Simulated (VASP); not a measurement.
# G0W0 gap of AlAs against strain, part 3 of 4

Wanted: the deformation potential of the gap of AlAs, from G0W0. The cell is of the zinc-blende type, one of the forms listed for this formula. The start is a cell from a database of measured crystal structures.

VASP 6.6.1, plane waves and PAW; the level of theory is named at each step.

So far, quasiparticle gap on the mesh (eV): step 4 (G0W0) 2.06. Also gap on the k-mesh (eV): step 3 (empty bands) 1.43; step 5 (ground state of a strained cell, scale 0.94) 1.32.

### Step 7. G0W0, scale 0.94

This step: G0W0 on PBE; plane waves and PAW (As_GW, Al_GW) (VASP 6.6.1).

G0W0 on the strained cell, with unchanged settings.

The input, INCAR:

```
SYSTEM = AlAs
PREC = Accurate
ENCUT = 300
ISMEAR = 0
SIGMA = 0.01
LREAL = .FALSE.
GGA = PE
NBANDS = 192
ALGO = EVGW0
NELMGW = 1
ENCUTGW = 150
NOMEGA = 48
PRECFOCK = Fast
NBANDSGW = 16
LWAVE = .FALSE.
LCHARG = .FALSE.
```

The input, POSCAR:

```
AlAs
1.0
    0.0000000000      2.7726205221      2.7726205221
    2.7726205221      0.0000000000      2.7726205221
    2.7726205221      2.7726205221      0.0000000000
As Al
1 1
Direct
    0.7500000000      0.7500000000      0.7500000000
    0.0000000000      0.0000000000      0.0000000000
```

The input, KPOINTS:

```
Automatic mesh
0
Gamma
6 6 6
0 0 0
```

PAW data sets: As_GW and Al_GW (PBE family, release 64).

Launch:

```sh
> mpirun -np 8 vasp_std
```

The program printed:

```text
[banner, memory and clock lines left out]
running    8 mpi-ranks, on    1 nodes
[...]
[... a notice as in an earlier step ...]

 [... a notice as in an earlier step ...]

 LDA part: xc-table for (Slater+PW92), standard interpolation
 found WAVECAR, reading the header
 POSCAR, INCAR and KPOINTS ok, starting setup
[...]
reading WAVECAR
 the WAVECAR file was read successfully
 initial charge from wavefunction
 available memory per node:     30.29 GB, setting MAXMEM to     31013

 The Fermi energy was updated, please check that it is located mid-gap
 values below the HOMO (VB) or above the LUMO (CB) will cause erroneous energies
 E-fermi :   4.6019

 calculate exact exchange contribution
 the WAVEDER file was read successfully
energies w=
    0.000    0.000    0.597    0.000    1.192    0.000    1.781    0.000
    2.364    0.000    2.939    0.000    3.504    0.000    4.059    0.000
    4.604    0.000    5.139    0.000    5.664    0.000    6.180    0.000
[...]
total number of BLAS operations       2723.90 Gflops
NQ=  12   -0.3333    0.3333    0.0000,
|.........|.........|.........|.........|.........|.........|.........|.........
 performed      12296000 updates of chi_q(r,r)
 total number of BLAS operations       3048.47 Gflops
NQ=  13    0.5000    0.5000    0.0000,
|.........|.........|.........|.........|.........|.........|.........|.........
 performed      12903000 updates of chi_q(r,r)
 total number of BLAS operations       3223.92 Gflops
NQ=  14    0.5000    0.3333    0.1667,
|.........|.........|.........|.........|.........|.........|.........|.........
 performed      14456000 updates of chi_q(r,r)
 total number of BLAS operations       3617.73 Gflops
NQ=  15   -0.3333    0.3333    0.1667,
|.........|.........|.........|.........|.........|.........|.........|.........
 performed      15911000 updates of chi_q(r,r)
 total number of BLAS operations       3994.96 Gflops
NQ=  16   -0.3333    0.5000    0.1667,
|.........|.........|.........|.........|.........|.........|.........|.........
 performed      17089000 updates of chi_q(r,r)
 total number of BLAS operations       4307.35 Gflops
 resolving degeneracies of screened two electron integrals

 calculate QP shifts <psi_nk| G(iteration)W_0 |psi_nk>: iteration 1
 entering main loop
```

Run time: 91 s. Hardware: 8 MPI ranks of AMD EPYC 9R45, shared host; peak memory 1.9 GiB.

OUTCAR, selected parts (step 7):

```text
 QP shifts <psi_nk| G(iteration)W_0 |psi_nk>: iteration 1
 for sc-GW calculations column KS-energies equals QP-energies in previous step
 and V_xc(KS)=  KS-energies - (<T + V_ion + V_H > + <T+V_H+V_ion>^1  + <V_x>^1)
 k-point   1 :       0.0000    0.0000    0.0000
  band No.  KS-energies  QP-energies   sigma(KS)   V_xc(KS)     V^pw_x(r,r')   Z            occupation Imag(sigma)
      1      -8.2860      -8.8738     -11.8360     -10.9591     -18.0804       0.6704       2.0000       1.1726
      2       3.9434       3.2839     -12.2660     -11.4125     -13.2471       0.7726       2.0000       0.0472
      3       3.9434       3.2839     -12.2660     -11.4125     -13.2471       0.7726       2.0000       0.0472
      4       3.9434       3.2839     -12.2660     -11.4125     -13.2471       0.7726       2.0000       0.0472
      5       6.4902       6.8961      -9.5070     -10.0296      -5.6483       0.7765       0.0000      -0.0759
      6       8.3330       8.5011      -9.0966      -9.3176      -4.7666       0.7605       0.0000      -0.0891
      7       8.3330       8.5011      -9.0966      -9.3176      -4.7666       0.7605       0.0000      -0.0891
      8       8.3330       8.5011      -9.0966      -9.3176      -4.7666       0.7605       0.0000      -0.0891
    ...

[... 2 parts as in an earlier step ...]

[... 1 further part left out ...]
[key lines of the parts left out:]
E-fermi :   4.6019
```

The gap is now 1.974 eV, -87 meV against the unstrained cell. Spin-orbit coupling is left out.

### Step 8. Ground state of a strained cell, scale 0.97

This step: PBE; plane waves and PAW (As_GW, Al_GW) (VASP 6.6.1).

The volume is scaled by 0.97, at the same cutoff, mesh and band count, and the chain is run again.

The input, INCAR:

```
SYSTEM = AlAs
PREC = Accurate
ENCUT = 300
EDIFF = 1E-08
NELM = 100
ISMEAR = 0
SIGMA = 0.01
LREAL = .FALSE.
ALGO = Normal
GGA = PE
NBANDS = 10
LORBIT = 11
LWAVE = .TRUE.
LCHARG = .FALSE.
KPAR = 8
```

The input, POSCAR:

```
AlAs
1.0
    0.0000000000      2.8018081462      2.8018081462
    2.8018081462      0.0000000000      2.8018081462
    2.8018081462      2.8018081462      0.0000000000
As Al
1 1
Direct
    0.7500000000      0.7500000000      0.7500000000
    0.0000000000      0.0000000000      0.0000000000
```

KPOINTS is that of step 7.

Launch:

```sh
> mpirun -np 8 vasp_std
```

The program printed:

```text
[... set-up lines as in an earlier step ...]
 entering main loop
       N       E                     dE             d eps       ncg     rms          rms(c)
DAV:   1     0.776144982820E+01    0.77614E+01   -0.28816E+03   320   0.479E+02
DAV:   2    -0.898139432526E+01   -0.16743E+02   -0.15993E+02   468   0.719E+01
DAV:   3    -0.956316009541E+01   -0.58177E+00   -0.58120E+00   380   0.143E+01
DAV:   4    -0.957182099558E+01   -0.86609E-02   -0.86600E-02   448   0.187E+00
[...]
DAV:  14    -0.933795792201E+01    0.20252E-07   -0.12230E-08   380   0.628E-04    0.631E-05
DAV:  15    -0.933795793779E+01   -0.15779E-07   -0.56830E-10   188   0.127E-04    0.219E-05
DAV:  16    -0.933795794390E+01   -0.61088E-08   -0.22207E-10   192   0.790E-05
   1 F= -.93379579E+01 E0= -.93379579E+01  d E =-.139787E-42
 writing wavefunctions
```

Elapsed: 1.8 s, on 8 MPI ranks; peak memory 0.95 GiB.

Parts of OUTCAR (step 8):

```text
  Total        1.4454505      1.4454505      1.4454505      0.0000000      0.0000000      0.0000000
  in kB       52.6463925     52.6463925     52.6463925      0.0000000      0.0000000      0.0000000
  external PRESSURE =      52.6463925 kB  Pullay stress =       0.0000000 kB

 POSITION                                       TOTAL-FORCE (eV/Angst)
 -----------------------------------------------------------------------------------
      4.20271      4.20271      4.20271        -0.000000     -0.000000     -0.000000
      0.00000      0.00000      0.00000         0.000000      0.000000      0.000000
 -----------------------------------------------------------------------------------
    total drift:                                0.000002      0.000002      0.000002

  FREE ENERGIE OF THE ION-ELECTRON SYSTEM (eV)
  ---------------------------------------------------
  free  energy   TOTEN  =        -9.3379579439 eV

  energy  without entropy=       -9.3379579439  energy(sigma->0) =       -9.33795794

[... 1 part as in an earlier step ...]

[... 2 further parts left out ...]
[key lines of the parts left out:]
E-fermi :   3.7736
```

The run ends at a pressure of 5.26 GPa.

### Step 9. Empty bands, scale 0.97

The empty bands are made again, for the run that follows.

The input, INCAR:

```
SYSTEM = AlAs
PREC = Accurate
ENCUT = 300
ISMEAR = 0
SIGMA = 0.01
LREAL = .FALSE.
GGA = PE
NBANDS = 192
ALGO = Exact
NELM = 1
LWAVE = .TRUE.
LCHARG = .FALSE.
LOPTICS = .TRUE.
NEDOS = 1000
CSHIFT = 0.1
```

POSCAR is that of step 8.

KPOINTS is that of step 8.

Launch:

```sh
> mpirun -np 8 vasp_std
```

The program printed:

```text
[... set-up lines as in an earlier step ...]
 entering main loop
       N       E                     dE             d eps       ncg     rms          rms(c)
DIA:   1    -0.933795794255E+01   -0.93380E+01    0.00000E+00     0   0.000E+00
   1 F= -.93379579E+01 E0= -.93379579E+01  d E =-.561113E-88
 writing wavefunctions
 optical routines
 imaginary and real dielectric function
 recalculating local potential from charge density
 direction            1
 direction            2
 direction            3
```

The job ended after 2.8 s (8 MPI ranks; peak memory 0.86 GiB).

OUTCAR, selected parts (step 9):

```text
  Total        1.4454236      1.4454236      1.4454236      0.0000000     -0.0000000     -0.0000000
  in kB       52.6454155     52.6454155     52.6454155      0.0000000     -0.0000000     -0.0000000
  external PRESSURE =      52.6454155 kB  Pullay stress =       0.0000000 kB

 POSITION                                       TOTAL-FORCE (eV/Angst)
 -----------------------------------------------------------------------------------
      4.20271      4.20271      4.20271        -0.000000     -0.000000      0.000000
      0.00000      0.00000      0.00000         0.000000      0.000000     -0.000000
 -----------------------------------------------------------------------------------
    total drift:                                0.000002      0.000002      0.000002

  FREE ENERGIE OF THE ION-ELECTRON SYSTEM (eV)
  ---------------------------------------------------
  free  energy   TOTEN  =        -9.3379579426 eV

  energy  without entropy=       -9.3379579426  energy(sigma->0) =       -9.33795794

[... 2 parts as in an earlier step ...]

[... 1 further part left out ...]
[key lines of the parts left out:]
E-fermi :   3.8183
```

### Step 10. G0W0, scale 0.97

This step: G0W0 on PBE; plane waves and PAW (As_GW, Al_GW) (VASP 6.6.1).

The input, INCAR:

```
SYSTEM = AlAs
PREC = Accurate
ENCUT = 300
ISMEAR = 0
SIGMA = 0.01
LREAL = .FALSE.
GGA = PE
NBANDS = 192
ALGO = EVGW0
NELMGW = 1
ENCUTGW = 150
NOMEGA = 48
PRECFOCK = Fast
NBANDSGW = 16
LWAVE = .FALSE.
LCHARG = .FALSE.
```

POSCAR is that of step 9.

KPOINTS is that of step 9.

Launch:

```sh
> mpirun -np 8 vasp_std
```

The program printed:

```text
[banner, memory and clock lines left out]
running    8 mpi-ranks, on    1 nodes
[...]
[... a notice as in an earlier step ...]

 [... a notice as in an earlier step ...]

 LDA part: xc-table for (Slater+PW92), standard interpolation
 found WAVECAR, reading the header
 POSCAR, INCAR and KPOINTS ok, starting setup
[...]
reading WAVECAR
 the WAVECAR file was read successfully
 initial charge from wavefunction
 available memory per node:     30.60 GB, setting MAXMEM to     31338

 The Fermi energy was updated, please check that it is located mid-gap
 values below the HOMO (VB) or above the LUMO (CB) will cause erroneous energies
 E-fermi :   4.3676

 calculate exact exchange contribution
 the WAVEDER file was read successfully
energies w=
    0.000    0.000    0.592    0.000    1.182    0.000    1.767    0.000
    2.345    0.000    2.915    0.000    3.475    0.000    4.026    0.000
    4.566    0.000    5.097    0.000    5.617    0.000    6.130    0.000
[...]
total number of BLAS operations       2894.34 Gflops
NQ=  12   -0.3333    0.3333    0.0000,
|.........|.........|.........|.........|.........|.........|.........|.........
 performed      12296000 updates of chi_q(r,r)
 total number of BLAS operations       3218.91 Gflops
NQ=  13    0.5000    0.5000    0.0000,
|.........|.........|.........|.........|.........|.........|.........|.........
 performed      12903000 updates of chi_q(r,r)
 total number of BLAS operations       3394.36 Gflops
NQ=  14    0.5000    0.3333    0.1667,
|.........|.........|.........|.........|.........|.........|.........|.........
 performed      14456000 updates of chi_q(r,r)
 total number of BLAS operations       3838.34 Gflops
NQ=  15   -0.3333    0.3333    0.1667,
|.........|.........|.........|.........|.........|.........|.........|.........
 performed      15911000 updates of chi_q(r,r)
 total number of BLAS operations       4241.14 Gflops
NQ=  16   -0.3333    0.5000    0.1667,
|.........|.........|.........|.........|.........|.........|.........|.........
 performed      17089000 updates of chi_q(r,r)
 total number of BLAS operations       4574.47 Gflops
 resolving degeneracies of screened two electron integrals

 calculate QP shifts <psi_nk| G(iteration)W_0 |psi_nk>: iteration 1
 entering main loop
```

The job ended after 92 s (8 MPI ranks; peak memory 1.9 GiB; 12 min of CPU time).

OUTCAR, selected parts (step 10):

```text
 QP shifts <psi_nk| G(iteration)W_0 |psi_nk>: iteration 1
 for sc-GW calculations column KS-energies equals QP-energies in previous step
 and V_xc(KS)=  KS-energies - (<T + V_ion + V_H > + <T+V_H+V_ion>^1  + <V_x>^1)
 k-point   1 :       0.0000    0.0000    0.0000
  band No.  KS-energies  QP-energies   sigma(KS)   V_xc(KS)     V^pw_x(r,r')   Z            occupation Imag(sigma)
      1      -8.3635      -8.9232     -11.7708     -10.9263     -17.9855       0.6628       2.0000       1.1432
      2       3.6791       3.0294     -12.1874     -11.3424     -13.1588       0.7690       2.0000       0.0482
      3       3.6791       3.0294     -12.1874     -11.3424     -13.1588       0.7690       2.0000       0.0482
      4       3.6791       3.0294     -12.1874     -11.3424     -13.1588       0.7690       2.0000       0.0482
      5       5.9699       6.3635      -9.4797      -9.9869      -5.7162       0.7761       0.0000      -0.0738
      6       8.0147       8.1774      -9.0189      -9.2336      -4.7033       0.7576       0.0000      -0.0901
      7       8.0147       8.1774      -9.0189      -9.2336      -4.7033       0.7576       0.0000      -0.0901
      8       8.0147       8.1774      -9.0189      -9.2336      -4.7033       0.7576       0.0000      -0.0901
    ...

[... 2 parts as in an earlier step ...]

[... 1 further part left out ...]
[key lines of the parts left out:]
E-fermi :   4.3676
```

The gap is now 2.020 eV, -40 meV against the unstrained cell. Spin-orbit coupling is left out.

### Step 11. Ground state of a strained cell, scale 1.03

This step: PBE; plane waves and PAW (As_GW, Al_GW) (VASP 6.6.1).

The volume is scaled by 1.03, at the same cutoff, mesh and band count, and the chain is run again.

The input, INCAR:

```
SYSTEM = AlAs
PREC = Accurate
ENCUT = 300
EDIFF = 1E-08
NELM = 100
ISMEAR = 0
SIGMA = 0.01
LREAL = .FALSE.
ALGO = Normal
GGA = PE
NBANDS = 10
LORBIT = 11
LWAVE = .TRUE.
LCHARG = .FALSE.
KPAR = 8
```

The input, POSCAR:

```
AlAs
1.0
    0.0000000000      2.8584255850      2.8584255850
    2.8584255850      0.0000000000      2.8584255850
    2.8584255850      2.8584255850      0.0000000000
As Al
1 1
Direct
    0.7500000000      0.7500000000      0.7500000000
    0.0000000000      0.0000000000      0.0000000000
```

KPOINTS is that of step 10.

Launch:

```sh
> mpirun -np 8 vasp_std
```

The program printed:

```text
[... set-up lines as in an earlier step ...]
 entering main loop
       N       E                     dE             d eps       ncg     rms          rms(c)
DAV:   1     0.982514511469E+01    0.98251E+01   -0.28681E+03   320   0.479E+02
DAV:   2    -0.886905897240E+01   -0.18694E+02   -0.18256E+02   436   0.765E+01
DAV:   3    -0.959292225218E+01   -0.72386E+00   -0.72253E+00   404   0.159E+01
DAV:   4    -0.960426954077E+01   -0.11347E-01   -0.11345E-01   408   0.205E+00
[...]
DAV:  14    -0.938530720690E+01    0.19678E-07   -0.14785E-08   356   0.702E-04    0.104E-04
DAV:  15    -0.938530722239E+01   -0.15493E-07   -0.18305E-09   206   0.196E-04    0.226E-05
DAV:  16    -0.938530722862E+01   -0.62256E-08   -0.29222E-10   190   0.106E-04
   1 F= -.93853072E+01 E0= -.93853072E+01  d E =-.850870E-46
 writing wavefunctions
```

The job ended after 1.8 s (8 MPI ranks; peak memory 0.96 GiB; 9.5 s of CPU time).

Parts of OUTCAR (step 11):

```text
  Total        0.1457176      0.1457176      0.1457176      0.0000000      0.0000000      0.0000000
  in kB        4.9981819      4.9981819      4.9981819      0.0000000      0.0000000      0.0000000
  external PRESSURE =       4.9981819 kB  Pullay stress =       0.0000000 kB

 POSITION                                       TOTAL-FORCE (eV/Angst)
 -----------------------------------------------------------------------------------
      4.28764      4.28764      4.28764        -0.000000     -0.000000     -0.000000
      0.00000      0.00000      0.00000         0.000000      0.000000      0.000000
 -----------------------------------------------------------------------------------
    total drift:                                0.000001      0.000001      0.000001

  FREE ENERGIE OF THE ION-ELECTRON SYSTEM (eV)
  ---------------------------------------------------
  free  energy   TOTEN  =        -9.3853072286 eV

  energy  without entropy=       -9.3853072286  energy(sigma->0) =       -9.38530723

[... 1 part as in an earlier step ...]

[... 2 further parts left out ...]
[key lines of the parts left out:]
E-fermi :   3.2944
```

The run ends at a pressure of 0.50 GPa.

### Step 12. Empty bands, scale 1.03

The empty bands are made again, for the run that follows.

The input, INCAR:

```
SYSTEM = AlAs
PREC = Accurate
ENCUT = 300
ISMEAR = 0
SIGMA = 0.01
LREAL = .FALSE.
GGA = PE
NBANDS = 192
ALGO = Exact
NELM = 1
LWAVE = .TRUE.
LCHARG = .FALSE.
LOPTICS = .TRUE.
NEDOS = 1000
CSHIFT = 0.1
```

POSCAR is that of step 11.

KPOINTS is that of step 11.

Launch:

```sh
> mpirun -np 8 vasp_std
```

The program printed:

```text
[... set-up lines as in an earlier step ...]
 entering main loop
       N       E                     dE             d eps       ncg     rms          rms(c)
DIA:   1    -0.938530722710E+01   -0.93853E+01    0.00000E+00     0   0.000E+00
   1 F= -.93853072E+01 E0= -.93853072E+01  d E =-.364737E-26
 writing wavefunctions
 optical routines
 imaginary and real dielectric function
 recalculating local potential from charge density
 direction            1
 direction            2
 direction            3
```

Run time: 3.2 s. Hardware: 8 MPI ranks; peak memory 0.86 GiB; 20 s of CPU time.

From OUTCAR (step 12):

```text
  Total        0.1456978      0.1456978      0.1456978      0.0000000     -0.0000000      0.0000000
  in kB        4.9975011      4.9975011      4.9975011      0.0000000     -0.0000000      0.0000000
  external PRESSURE =       4.9975011 kB  Pullay stress =       0.0000000 kB

 POSITION                                       TOTAL-FORCE (eV/Angst)
 -----------------------------------------------------------------------------------
      4.28764      4.28764      4.28764        -0.000000      0.000000     -0.000000
      0.00000      0.00000      0.00000         0.000000     -0.000000      0.000000
 -----------------------------------------------------------------------------------
    total drift:                                0.000001      0.000001      0.000001

  FREE ENERGIE OF THE ION-ELECTRON SYSTEM (eV)
  ---------------------------------------------------
  free  energy   TOTEN  =        -9.3853072271 eV

  energy  without entropy=       -9.3853072271  energy(sigma->0) =       -9.38530723

[... 2 parts as in an earlier step ...]

[... 1 further part left out ...]
[key lines of the parts left out:]
E-fermi :   3.2679
```

[end of part 3 of 4]

[Lines on the potential files, build, host, timing and source positions are cut from VASP's logs without a mark.]

[Logs are printed without paths, hosts, clocks, repeated set-up lines and the standing remarks that a program may print on its own settings, such as how far it seeks lower states.]

[Hosts, paths, dates, database ids (printed as entryN), source tags and the programs' standing remarks are cut or masked in the printed files.]

[Pressures printed for these runs are not shown converged in the cutoff: they can be off by several GPa and have the wrong sign.]

[In band tables of VASP the shares of atoms and orbitals are scaled to a sum of 1 inside the atoms' spheres.]
